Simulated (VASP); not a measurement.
# AgCl: molecular dynamics at constant pressure

AgCl, Fm-3m (no. 225), 8 atoms in the cell. PBE, molecular dynamics; PAW potentials Ag, Cl (PBE set).

Ensemble: NpT; Target temperature (K): 600.

## Input

INCAR:
```
ALGO = Normal ; EDIFF = 1E-6
ENCUT = 450 ; GGA = PE
IBRION = 0 ; ISIF = 3
ISMEAR = 0 ; ISYM = 0
KPAR = 4 ; LANGEVIN_GAMMA = 10 10
LANGEVIN_GAMMA_L = 10 ; LASPH = True
LCHARG = False ; LREAL = False
LWAVE = False ; MDALGO = 3
NCORE = 2 ; NELM = 60
NELMIN = 4 ; NSW = 100
PMASS = 50 ; POTIM = 2.0
PREC = Accurate ; RANDOM_SEED = 475249 0 0
SIGMA = 0.05 ; TEBEG = 600
TEEND = 600
```

KPOINTS:
```
k-points
0
Monkhorst-Pack
  2 2 2
```

POSCAR:
```
AgCl
1.0
    5.4700000000      0.0000000000      0.0000000000
    0.0000000000      5.4700000000      0.0000000000
    0.0000000000      0.0000000000      5.4700000000
Ag Cl
4 4
Direct
    0.0000000000      0.0000000000      0.0000000000
    0.0000000000      0.5000000000      0.5000000000
    0.5000000000      0.0000000000      0.5000000000
    0.5000000000      0.5000000000      0.0000000000
    0.5000000000      0.0000000000      0.0000000000
    0.5000000000      0.5000000000      0.5000000000
    0.0000000000      0.0000000000      0.5000000000
    0.0000000000      0.5000000000      0.0000000000
```

Commands:
```
cat potpaw_PBE.64/Ag/POTCAR potpaw_PBE.64/Cl/POTCAR > POTCAR
mpirun -np 8 vasp_std > vasp.out
```

## Result

- Mean volume (Å³/atom): 23.192
- Mean temperature of atoms and cell together (K): 424
- Rise of the mean potential energy above the start (meV/atom): 26.2
- Electronic steps per ionic step after the first: 7.3

Course of the run:

| Time (fs) | Temperature (K) | Potential energy less the first (meV/atom) | Volume (Å³/atom) |
|---|---|---|---|
| 2 | 612 | 0.0 | 20.458 |
| 18 | 738 | -2.6 | 21.101 |
| 32 | 589 | 2.9 | 21.717 |
| 48 | 565 | 10.9 | 22.581 |
| 62 | 603 | 16.3 | 23.245 |
| 78 | 341 | 22.9 | 23.766 |
| 94 | 380 | 24.3 | 23.869 |
| 108 | 434 | 23.2 | 23.810 |
| 124 | 441 | 23.1 | 23.623 |
| 140 | 431 | 21.9 | 23.219 |
| 154 | 373 | 23.8 | 22.800 |
| 170 | 372 | 34.2 | 22.507 |
| 184 | 507 | 33.9 | 22.531 |
| 200 | 513 | 27.0 | 22.811 |

REPORT:
```
MDALGO =   3
        LANGEVIN_GAMMA =    10.000   10.000
      LANGEVIN_GAMMA_L =    10.000
               SCALING =       0
                 CNEXP =     9.000   14.000
                 PMASS =    50.00000
   LATTICE_CONSTRAINTS =   T T T (X,Y,Z) = 9 degree(s) of freedom
           RANDOM_SEED =            475249                0                0

   original number of atomic DOF:         24
   number of independent constraints:      0
   number of active DOF:                  24

========================================
         MD step No.       1
========================================

  Atomic velocities initialized by STEP_tb

  Lattice velocities initialized by STEP_tb

   p_b>      0.000     37.396      4.049     41.445

   t_b>    600.000    625.990    574.787    612.026

  >Energies
                    E_tot             E_pot             E_kin               EPS                ES
   e_b>   -0.20482202E+02   -0.21352422E+02    0.87021998E+00    0.00000000E+00    0.00000000E+00

           RANDOM_SEED =            475249              132                0

[... steps left out ...]

========================================
         MD step No.     100
========================================

   p_b>      0.000     11.623      2.995     14.618

   t_b>    600.000    485.249    587.973    513.265

  >Energies
                    E_tot             E_pot             E_kin               EPS                ES
   e_b>   -0.20406398E+02   -0.21136193E+02    0.72979510E+00    0.00000000E+00    0.00000000E+00

           RANDOM_SEED =            475249             6666                0
```

OSZICAR:
```
N       E                     dE             d eps       ncg     rms          rms(c)
DAV:   1     0.477373331493E+03    0.47737E+03   -0.32898E+04   360   0.139E+03
DAV:   2     0.954971222522E+01   -0.46782E+03   -0.45463E+03   388   0.311E+02
DAV:   3    -0.215799356267E+02   -0.31130E+02   -0.30925E+02   408   0.795E+01
DAV:   4    -0.220563744843E+02   -0.47644E+00   -0.47546E+00   376   0.113E+01
DAV:   5    -0.220648795540E+02   -0.85051E-02   -0.85034E-02   380   0.154E+00    0.135E+01
DAV:   6    -0.213681190435E+02    0.69676E+00   -0.18868E+00   426   0.964E+00    0.878E+00
DAV:   7    -0.213598744855E+02    0.82446E-02   -0.66440E-01   382   0.361E+00    0.340E+00
DAV:   8    -0.213518604446E+02    0.80140E-02   -0.37630E-02   356   0.113E+00    0.523E-01
DAV:   9    -0.213521639089E+02   -0.30346E-03   -0.58002E-03   388   0.516E-01    0.801E-02
DAV:  10    -0.213523348366E+02   -0.17093E-03   -0.21053E-04   359   0.753E-02    0.490E-02
DAV:  11    -0.213524219037E+02   -0.87067E-04   -0.92016E-05   344   0.601E-02    0.140E-02
DAV:  12    -0.213524220527E+02   -0.14901E-06   -0.10370E-05   397   0.299E-02    0.379E-03
[... left out ...]
[... last step whole ...]
       N       E                     dE             d eps       ncg     rms          rms(c)
DAV:   1    -0.211407078250E+02   -0.90546E-02   -0.15166E-01   344   0.225E+00    0.588E-01
DAV:   2    -0.211368683177E+02    0.38395E-02   -0.26295E-02   344   0.990E-01    0.198E-01
DAV:   3    -0.211363621627E+02    0.50616E-03   -0.12795E-03   389   0.188E-01    0.135E-01
DAV:   4    -0.211362081256E+02    0.15404E-03   -0.29557E-04   359   0.914E-02    0.396E-02
DAV:   5    -0.211361976657E+02    0.10460E-04   -0.39240E-05   389   0.438E-02    0.251E-02
DAV:   6    -0.211361940091E+02    0.36566E-05   -0.10897E-05   362   0.157E-02    0.107E-02
DAV:   7    -0.211361930983E+02    0.91078E-06   -0.77675E-07   172   0.485E-03
    100 T=   513. E= -.20406398E+02 F= -.21136193E+02 E0= -.21136193E+02  EK= 0.72980E+00 SP= 0.00E+00 SK= 0.00E+00
```

Limits: 200 fs of 8 atoms are too short for converged averages; the cell is only 5.5 Å across, so each atom moves in step with near copies of itself; the cell still swings from its start, so the mean volume isn't the equilibrium one; only differences between settings count.

VASP 6.6.1 took 269 s on 8 cores (AMD EPYC 7R43 (Zen 3)), a shared host.
